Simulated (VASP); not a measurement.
# Ti2InC (P6_3/mmc) in VASP: a series of runs

The runs below take Ti2InC through single point, with PBEsol.

All numbers are computed with VASP 6.6.1; they aren't measurements. Logs are shortened: lines on timing, memory, paths and dates and some standing lists are left out, and cuts for length are marked.

**1. The cell of the first run**

Symmetry: P6_3/mmc, No. 194, hexagonal system. Conventional cell: a = 2.985 Å, b = 2.985 Å, c = 13.387 Å, α = 90.00°, β = 90.00°, γ = 120.00°. Within 3.0 Å of Ti (site symmetry 3m) lie 3 C at 2.04 Å and 9 Ti at 2.79 to 2.98 Å and 3 In at 2.83 Å. Within 3.8 Å of In (site symmetry -6m2) lie 6 Ti at 2.83 Å and 6 In at 2.98 Å and 6 C at 3.76 Å. C (site symmetry -3m) has 6 Ti at 2.04 Å within 2.7 Å.

**2. Single point, PBEsol (12.91 Å³/atom)**

Input file INCAR:

```
SYSTEM = Ti2InC
PREC     = Accurate       ! precision mode
ENCUT    = 520            ! plane-wave cutoff, eV
EDIFF    = 1E-6           ! SCF threshold, eV
ISMEAR   = 0              ! smearing method
SIGMA    = 0.1            ! smearing width, eV
LREAL    = .FALSE.        ! projectors in reciprocal space
LASPH    = .TRUE.         ! aspherical terms in the spheres
NELM     = 80             ! most SCF steps
ALGO     = Normal         ! electronic algorithm
ISIF     = 2              ! what is computed and relaxed
LWAVE    = .FALSE.        ! write WAVECAR
LCHARG   = .FALSE.        ! write CHGCAR
GGA      = PS             ! functional
NBANDS   = 51             ! bands
```

Input file KPOINTS:

```
regular mesh
0
G
  15 15 4
  0 0 0
```

Input file POSCAR:

```
Ti2InC
1.0
    2.9847117420      0.0000000000      0.0000000000
   -1.4923558710      2.5848361916      0.0000000000
    0.0000000000      0.0000000000     13.3867621814
Ti In C
4 2 2
Direct
    0.6666666667      0.3333333333      0.5820498396
    0.6666666667      0.3333333333      0.9179501604
    0.3333333333      0.6666666667      0.0820498396
    0.3333333333      0.6666666667      0.4179501604
    0.6666666667      0.3333333333      0.2500000000
    0.3333333333      0.6666666667      0.7500000000
    0.0000000000      0.0000000000      0.5000000000
    0.0000000000      0.0000000000      0.0000000000
```

Potentials or basis: VASP PAW PBE potentials, release 64 (Ti_sv, In_d, C).

Run with:

```
> cat potpaw_PBE.64/Ti_sv/POTCAR potpaw_PBE.64/In_d/POTCAR potpaw_PBE.64/C/POTCAR > POTCAR
> mpirun -np 1 vasp_std > vasp.out
```

OUTCAR:

```text
SYSTEM = Ti2InC
   PREC = Accurate
   ENCUT = 520
   EDIFF = 1E-6
   ISMEAR = 0
   LREAL = .FALSE.
   LASPH = .TRUE.
   NELM = 80
   ISIF = 2
   GGA = PS

 ion  position               nearest neighbor table
   1  0.667  0.333  0.582-   7 2.04   7 2.04   7 2.04   4 2.79   4 2.79   4 2.79   6 2.83   6 2.83
                             6 2.83
   2  0.667  0.333  0.918-   8 2.04   8 2.04   8 2.04   3 2.79   3 2.79   3 2.79   6 2.83   6 2.83
                             6 2.83
   3  0.333  0.667  0.082-   8 2.04   8 2.04   8 2.04   2 2.79   2 2.79   2 2.79   5 2.83   5 2.83
                             5 2.83
   4  0.333  0.667  0.418-   7 2.04   7 2.04   7 2.04   1 2.79   1 2.79   1 2.79   5 2.83   5 2.83
                             5 2.83
   5  0.667  0.333  0.250-   3 2.83   4 2.83   3 2.83   4 2.83   3 2.83   4 2.83
   6  0.333  0.667  0.750-   1 2.83   2 2.83   1 2.83   2 2.83   1 2.83   2 2.83
   7  0.000  0.000  0.500-   1 2.04   4 2.04   1 2.04   4 2.04   1 2.04   4 2.04
   8  0.000  0.000  0.000-   2 2.04   3 2.04   2 2.04   3 2.04   2 2.04   3 2.04

  LATTYP: Found a hexagonal cell.
 ALAT       =     2.9847117420
 C/A-ratio  =     4.4851105696

  Lattice vectors:

 A1 = (   2.9847117420,   0.0000000000,   0.0000000000)
 A2 = (  -1.4923558710,   2.5848361916,   0.0000000000)
 A3 = (   0.0000000000,   0.0000000000,  13.3867621814)

Analysis of symmetry for initial positions (statically):
=====================================================================
 Subroutine PRICEL returns:
 Original cell was already a primitive cell.

 Routine SETGRP: Setting up the symmetry group for a
 hexagonal supercell.

 Subroutine GETGRP returns: Found 24 space group operations
 (whereof 12 operations were pure point group operations)
 out of a pool of 24 trial point group operations.

The static configuration has the point symmetry D_3d.
 The point group associated with its full space group is D_6h.

Analysis of symmetry for dynamics (positions and initial velocities):
=====================================================================
 Subroutine PRICEL returns:
 Original cell was already a primitive cell.

 Routine SETGRP: Setting up the symmetry group for a
 hexagonal supercell.

 Subroutine GETGRP returns: Found 24 space group operations
 (whereof 12 operations were pure point group operations)
 out of a pool of 24 trial point group operations.

The dynamic configuration has the point symmetry D_3d.
 The point group associated with its full space group is D_6h.

 Subroutine INISYM returns: Found 24 space group operations
[... 115 lines left out ...]
   ISIF   =      2    stress and relaxation
   ISYM   =      2    0-nonsym 1-usesym 2-fastsym
   POTIM  = 0.5000    time-step for ionic-motion
   TEBEG  =    0.0;   TEEND  =   0.0 temperature during run
   PSTRESS=    0.0 pullay stress
   NELECT =      82.0000    total number of electrons
   NUPDOWN=      -1.0000    fix difference up-down
   EMIN   =  10.00;   EMAX   =-10.00  energy-range for DOS
   EFERMI =   0.00;   METHOD = LEGACY
   ISMEAR =     0;   SIGMA  =   0.10  broadening in eV -4-tet -1-fermi 0-gaus
   EFERMI_NEDOS =   21; number of points for ismear=-14 and -15
   IALGO  =     38    algorithm
   IMIX   =      4    mixing-type and parameters
     AMIX     =   0.40;   BMIX     =  1.00
     AMIX_MAG =   1.60;   BMIX_MAG =  1.00
  volume/ion in A,a.u.               =      12.91        87.12
  Fermi-wavevector in a.u.,A,eV,Ry     =   1.515918  2.864670 31.266300  2.298008
  Thomas-Fermi vector in A             =   2.625378
   LORBIT       =      0    0 simple, 1 ext, 2 COOP (PROOUT), +10 PAW based schemes
   GGA     = PS    functional components
   LHFCALC =     F    Hartree Fock is set to
   AEXX    =    0.0000 exact exchange contribution
   IVDW    =     0    specifies the selected vdW correction
   LEPSILON=     F    determine dielectric tensor
   LRPA    =     F    only Hartree local field effects (RPA)
 non-spin polarized calculation
 Gauss-broadening in eV      SIGMA  =   0.10
  energy-cutoff  :      520.00
  volume of cell :      103.28
 maximum number of plane-waves:      2834
 NGX is ok and might be reduce to    24
   NGX = 11   NGY = 11   NGZ = 49

 number of electron      82.0000024 magnetization

 Free energy of the ion-electron system (eV)
  ---------------------------------------------------
  ext. energy  EPLUGINS =         0.00000000
  ---------------------------------------------------
  free energy    TOTEN  =       -63.70947731 eV

  energy without entropy =      -63.69772200  energy(sigma->0) =      -63.70359965

 E-fermi :  10.6200     XC(G=0): -12.6558

 val. band max:       10.6139251780   @ k =   0.2667   0.0667   0.2500
 cond. band min:      10.6287552393   @ k =   0.2000   0.2000   0.5000
 fundamental gap:      0.0148300613
 Fermi energy:        10.6199659372

 k-point     1 :       0.0000    0.0000    0.0000
  band No.  band energies     occupation
      1     -45.5248      2.00000
      2     -45.5247      2.00000
      3     -45.4115      2.00000
      4     -45.4113      2.00000
      5     -22.2908      2.00000
      6     -22.2853      2.00000
[... 1285 lines left out ...]
     50      13.9838      0.00000
     51      14.1798      0.00000

 [... further k-points ...]

------------------------ aborting loop because EDIFF is reached ----------------------------------------

  FORCE on cell =-STRESS in cart. coord.  units (eV):
  Direction    XX          YY          ZZ          XY          YZ          ZX
  --------------------------------------------------------------------------------------
  -------------------------------------------------------------------------------------
  Total       15.3633291     15.3633291     15.4020025     -0.0000000      0.0000000      0.0000000
  in kB      238.3334220    238.3334220    238.9333669     -0.0000000      0.0000000      0.0000000
  external PRESSURE =     238.5334036 kB  Pullay stress =       0.0000000 kB

 VOLUME and BASIS-vectors are now :
 -----------------------------------------------------------------------------
  energy-cutoff  :      520.00
  volume of cell :      103.28
      direct lattice vectors                 reciprocal lattice vectors
     2.984711742  0.000000000  0.000000000     0.335040730  0.193435855  0.000000000
    -1.492355871  2.584836192  0.000000000     0.000000000  0.386871711  0.000000000
     0.000000000  0.000000000 13.386762181     0.000000000  0.000000000  0.074700662

 POSITION                                       TOTAL-FORCE (eV/Angst)
 -----------------------------------------------------------------------------------
      1.49236      0.86161      7.79176         0.000000      0.000000      0.019994
      1.49236      0.86161     12.28838        -0.000000      0.000000     -0.019994
     -0.00000      1.72322      1.09838         0.000000     -0.000000      0.019994
     -0.00000      1.72322      5.59500         0.000000      0.000000     -0.019994
      1.49236      0.86161      3.34669        -0.000000     -0.000000     -0.000000
     -0.00000      1.72322     10.04007        -0.000000      0.000000     -0.000000
      0.00000      0.00000      6.69338        -0.000000     -0.000000     -0.000000
      0.00000      0.00000      0.00000        -0.000000     -0.000000     -0.000000
 -----------------------------------------------------------------------------------
    total drift:                               -0.000000      0.000000     -0.000000

  FREE ENERGIE OF THE ION-ELECTRON SYSTEM (eV)
  ---------------------------------------------------
  free  energy   TOTEN  =       -63.7094773094 eV

  energy  without entropy=      -63.6977219967  energy(sigma->0) =      -63.70359965
```

Wall time 4.4 min (1 thread of Intel Xeon 6975P-C (Granite Rapids), shared host); peak memory 0.47 GiB.

What came out:

```
Free energy            : -63.7095 eV
Pressure               : 23.9 GPa
Largest force          : 0.020 eV/Å
Band gap on the k mesh : zero (bands 41 and 42 overlap by 1.91 eV)
```

Forces in eV/Å, atoms in the order of the input:
```
Ti   0.000  0.000  0.020
Ti   0.000  0.000 -0.020
Ti   0.000  0.000  0.020
Ti   0.000  0.000 -0.020
In   0.000  0.000  0.000
In   0.000  0.000  0.000
C    0.000  0.000  0.000
C    0.000  0.000  0.000
```

Caveat: the cell stands under pressure; the PAW data sets were made with another functional, which shifts forces and pressure a little; spin-orbit coupling is left out, which moves the levels of the heavy elements.

**3. Single point, PBEsol (13.35 Å³/atom)**

This run uses another cell than the first one, of 13.35 Å³/atom.

Input file INCAR:

```
PREC = Accurate ; ENCUT = 520
EDIFF = 1E-6 ; ISMEAR = 0
SIGMA = 0.1 ; LREAL = F
LASPH = T ; NELM = 100
ALGO = Normal ; ISIF = 2
LWAVE = F ; LCHARG = F
GGA = PS ; NBANDS = 51
```

Input file KPOINTS:

```
Automatic mesh
0
Gamma
  15 15 4
```

Input file POSCAR:

```
Ti2InC
1.0
    3.0172455329      0.0000000000      0.0000000000
   -1.5086227664      2.6130112810      0.0000000000
    0.0000000000      0.0000000000     13.5462083351
Ti In C
4 2 2
Direct
    0.6666666667      0.3333333333      0.5812497436
    0.6666666667      0.3333333333      0.9187502564
    0.3333333333      0.6666666667      0.0812497436
    0.3333333333      0.6666666667      0.4187502564
    0.6666666667      0.3333333333      0.2500000000
    0.3333333333      0.6666666667      0.7500000000
    0.0000000000      0.0000000000      0.5000000000
    0.0000000000      0.0000000000      0.0000000000
```

Potentials or basis: VASP PAW PBE potentials, release 64 (Ti_sv, In_d, C).

Run with:

```
> cat potpaw_PBE.64/Ti_sv/POTCAR potpaw_PBE.64/In_d/POTCAR potpaw_PBE.64/C/POTCAR > POTCAR
> mpirun -np 1 vasp_std > vasp.out
```

OUTCAR:

```text
PREC = Accurate
   ENCUT = 520
   EDIFF = 1E-6
   ISMEAR = 0
   LREAL = F
   LASPH = T
   NELM = 100
   ISIF = 2
   GGA = PS

 ion  position               nearest neighbor table
   1  0.667  0.333  0.581-   7 2.06   7 2.06   7 2.06   4 2.81   4 2.81   4 2.81   6 2.87   6 2.87
                             6 2.87
   2  0.667  0.333  0.919-   8 2.06   8 2.06   8 2.06   3 2.81   3 2.81   3 2.81   6 2.87   6 2.87
                             6 2.87
   3  0.333  0.667  0.081-   8 2.06   8 2.06   8 2.06   2 2.81   2 2.81   2 2.81   5 2.87   5 2.87
                             5 2.87
   4  0.333  0.667  0.419-   7 2.06   7 2.06   7 2.06   1 2.81   1 2.81   1 2.81   5 2.87   5 2.87
                             5 2.87
[... 1517 lines left out ...]
  external PRESSURE =     163.4282675 kB  Pullay stress =       0.0000000 kB

 VOLUME and BASIS-vectors are now :
 -----------------------------------------------------------------------------
  energy-cutoff  :      520.00
  volume of cell :      106.80
      direct lattice vectors                 reciprocal lattice vectors
     3.017245533  0.000000000  0.000000000     0.331428115  0.191350112  0.000000000
    -1.508622766  2.613011281  0.000000000     0.000000000  0.382700223  0.000000000
     0.000000000  0.000000000 13.546208335     0.000000000  0.000000000  0.073821395

 POSITION                                       TOTAL-FORCE (eV/Angst)
 -----------------------------------------------------------------------------------
      1.50862      0.87100      7.87373        -0.000000     -0.000000      0.020705
      1.50862      0.87100     12.44558        -0.000000     -0.000000     -0.020705
     -0.00000      1.74201      1.10063        -0.000000      0.000000      0.020705
     -0.00000      1.74201      5.67248         0.000000      0.000000     -0.020705
      1.50862      0.87100      3.38655        -0.000000      0.000000      0.000000
     -0.00000      1.74201     10.15966         0.000000      0.000000      0.000000
      0.00000      0.00000      6.77310         0.000000      0.000000      0.000000
      0.00000      0.00000      0.00000         0.000000      0.000000      0.000000
 -----------------------------------------------------------------------------------
    total drift:                               -0.000000      0.000000     -0.000000

  FREE ENERGIE OF THE ION-ELECTRON SYSTEM (eV)
  ---------------------------------------------------
  free  energy   TOTEN  =       -64.1503210506 eV

  energy  without entropy=      -64.1381221960  energy(sigma->0) =      -64.14422162
```

OSZICAR:

```text
N       E                     dE             d eps       ncg     rms          rms(c)
DAV:   1     0.109611882499E+04    0.10961E+04   -0.39434E+04  8278   0.223E+03
DAV:   2     0.102625578067E+03   -0.99349E+03   -0.96773E+03  8270   0.627E+02
DAV:   3    -0.596565957951E+02   -0.16228E+03   -0.15622E+03 11678   0.230E+02
DAV:   4    -0.785530483331E+02   -0.18896E+02   -0.18692E+02 13092   0.714E+01
DAV:   5    -0.800751856111E+02   -0.15221E+01   -0.15201E+01 13073   0.170E+01    0.344E+01
DAV:   6    -0.639041758093E+02    0.16171E+02   -0.10963E+02 12260   0.573E+01    0.128E+01
DAV:   7    -0.641444516536E+02   -0.24028E+00   -0.10950E+01 11822   0.170E+01    0.628E+00
DAV:   8    -0.641434760837E+02    0.97557E-03   -0.91149E-01 12988   0.414E+00    0.393E+00
DAV:   9    -0.641557715970E+02   -0.12296E-01   -0.36687E-01 11980   0.300E+00    0.129E+00
DAV:  10    -0.641488823381E+02    0.68893E-02   -0.99889E-02 12192   0.178E+00    0.318E-01
DAV:  11    -0.641504839405E+02   -0.16016E-02   -0.12149E-02 12916   0.564E-01    0.105E-01
DAV:  12    -0.641503468704E+02    0.13707E-03   -0.13002E-03 12131   0.205E-01    0.621E-02
DAV:  13    -0.641503231328E+02    0.23738E-04   -0.17934E-04 12788   0.727E-02    0.241E-02
DAV:  14    -0.641503207040E+02    0.24289E-05   -0.12201E-05 10184   0.216E-02    0.639E-03
DAV:  15    -0.641503210506E+02   -0.34665E-06   -0.13908E-06  6977   0.839E-03
   1 F= -.64150321E+02 E0= -.64144222E+02  d E =-.121989E-01
```

stdout:

```text
POSCAR found type information on POSCAR TiInC
 POSCAR found :  3 types and       8 ions
 scaLAPACK will be used
 -----------------------------------------------------------------------------
|                                                                             |
|                                                                             |
|     You enforced a specific xc type in the INCAR file but a different       |
|     I HOPE YOU KNOW WHAT YOU ARE DOING!                                     |
|                                                                             |
 -----------------------------------------------------------------------------

 LDA part: xc-table for (Slater+PW92), standard interpolation
 POSCAR, INCAR and KPOINTS ok, starting setup
 FFT: planning ... GRIDC
 FFT: planning ... GRID_SOFT
 FFT: planning ... GRID
 WAVECAR not read
 entering main loop
```

Run time: 5.1 min. Hardware: 1 thread of Intel Xeon 6975P-C (Granite Rapids), shared host; peak memory 0.49 GiB.

What came out:

| Quantity | Value |
| --- | --- |
| Free energy | -64.1503 eV |
| Pressure | 16.3 GPa |
| Largest force | 0.021 eV/Å |
| Band gap on the k mesh | zero (bands 41 and 42 overlap by 1.85 eV) |

Forces in eV/Å, atoms in the order of the input:
```
Ti   0.000  0.000  0.021
Ti   0.000  0.000 -0.021
Ti   0.000  0.000  0.021
Ti   0.000  0.000 -0.021
In   0.000  0.000  0.000
In   0.000  0.000  0.000
C    0.000  0.000  0.000
C    0.000  0.000  0.000
```

Levels at points of the mesh, in eV from the Fermi level:
| k point | band 38 | band 39 | band 40 | band 41 | band 42 | band 43 | band 44 | band 45 | band 46 | band 47 |
| --- | --- | --- | --- | --- | --- | --- | --- | --- | --- | --- |
| (0.00, 0.00, 0.00) | -1.85 | 0.56 | 0.69 | 0.80 | 0.80 | 0.80 | 0.80 | 1.85 | 1.85 | 1.94 |
| (0.00, 0.00, 0.50) | -2.23 | 0.63 | 0.63 | 0.80 | 0.80 | 0.80 | 0.80 | 1.90 | 1.90 | 1.90 |

Caveat: the cell stands under pressure; the PAW data sets were made with another functional, which shifts forces and pressure a little; spin-orbit coupling is left out, which moves the levels of the heavy elements.

**4. Single point, PBEsol (13.79 Å³/atom)**

This run uses another cell than the first one, of 13.79 Å³/atom.

Input file INCAR:

```
SYSTEM = Ti2InC
PREC = Accurate
ENCUT = 520
EDIFF = 1E-6
ISMEAR = 0
SIGMA = 0.1
LREAL = .False.
LASPH = .True.
NELM = 100
ALGO = Normal
ISIF = 2
LWAVE = .False.
LCHARG = .True.
GGA = PS
LELF = .True.
LVHAR = .True.
NBANDS = 51
```

Input file KPOINTS:

```
Automatic mesh
0
Gamma
  15 15 4
  0 0 0
```

Input file POSCAR:

```
Ti2InC
1.0
    3.0482682278      0.0000000000      0.0000000000
   -1.5241341139      2.6398777228      0.0000000000
    0.0000000000      0.0000000000     13.7094224416
Ti In C
4 2 2
Direct
    0.6666666667      0.3333333333      0.5804086291
    0.6666666667      0.3333333333      0.9195913709
    0.3333333333      0.6666666667      0.0804086291
    0.3333333333      0.6666666667      0.4195913709
    0.6666666667      0.3333333333      0.2500000000
    0.3333333333      0.6666666667      0.7500000000
    0.0000000000      0.0000000000      0.5000000000
    0.0000000000      0.0000000000      0.0000000000
```

Run with:

```
> cat potpaw_PBE.64/Ti_sv/POTCAR potpaw_PBE.64/In_d/POTCAR potpaw_PBE.64/C/POTCAR > POTCAR
> mpirun -np 1 vasp_std > vasp.out
```

Wall time 4.8 min (1 thread of Intel Xeon 6975P-C (Granite Rapids), shared host); peak memory 0.49 GiB.

Results (log left out):

```
Free energy            : -64.4390 eV
Pressure               : 10.0 GPa
Largest force          : 0.024 eV/Å
Band gap on the k mesh : zero (bands 41 and 42 overlap by 1.78 eV)
```

Forces in eV/Å, atoms in the order of the input:
```
Ti   0.000  0.000  0.024
Ti   0.000  0.000 -0.024
Ti   0.000  0.000  0.024
Ti   0.000  0.000 -0.024
In   0.000  0.000  0.000
In   0.000  0.000  0.000
C    0.000  0.000  0.000
C    0.000  0.000  0.000
```

Stress tensor (GPa, compression positive):
```
10.03  0.00  0.00
 0.00 10.03  0.00
 0.00  0.00  9.94
```

Levels at points of the mesh, in eV from the Fermi level:
```
           k point  band 40  band 41  band 42  band 43  band 44  band 45
(0.00, 0.00, 0.00)     0.72     0.75     0.75     0.75     0.75     1.79
(0.00, 0.00, 0.50)     0.66     0.75     0.75     0.75     0.75     1.83
```

Caveat: the cell stands under pressure; the PAW data sets were made with another functional, which shifts forces and pressure a little; spin-orbit coupling is left out, which moves the levels of the heavy elements.

**5. The runs side by side**

```tsv
cell	gap on the mesh (eV)	pressure (GPa)	largest force (eV/Å)
a = 2.985, b = 2.985, c = 13.387 Å, angles 90.0, 90.0, 120.0°, 8 atoms, atomic positions A	none	23.9	0.02
a = 3.017, b = 3.017, c = 13.546 Å, angles 90.0, 90.0, 120.0°, 8 atoms, atomic positions B	none	16.3	0.02
a = 3.048, b = 3.048, c = 13.709 Å, angles 90.0, 90.0, 120.0°, 8 atoms, atomic positions C	none	10.0	0.02
```

Alike in all rows: task single point; level PBEsol; potentials or basis VASP PAW PBE potentials, release 64 (Ti_sv, In_d, C); no spin polarisation; k mesh 15 × 15 × 4; cutoff (eV) 520; smearing gaussian 0.1 eV.

Caveats: the cell stands under pressure; the PAW data sets were made with another functional, which shifts forces and pressure a little; spin-orbit coupling is left out, which moves the levels of the heavy elements.

Absolute energies hang on the potentials; compare differences alone.
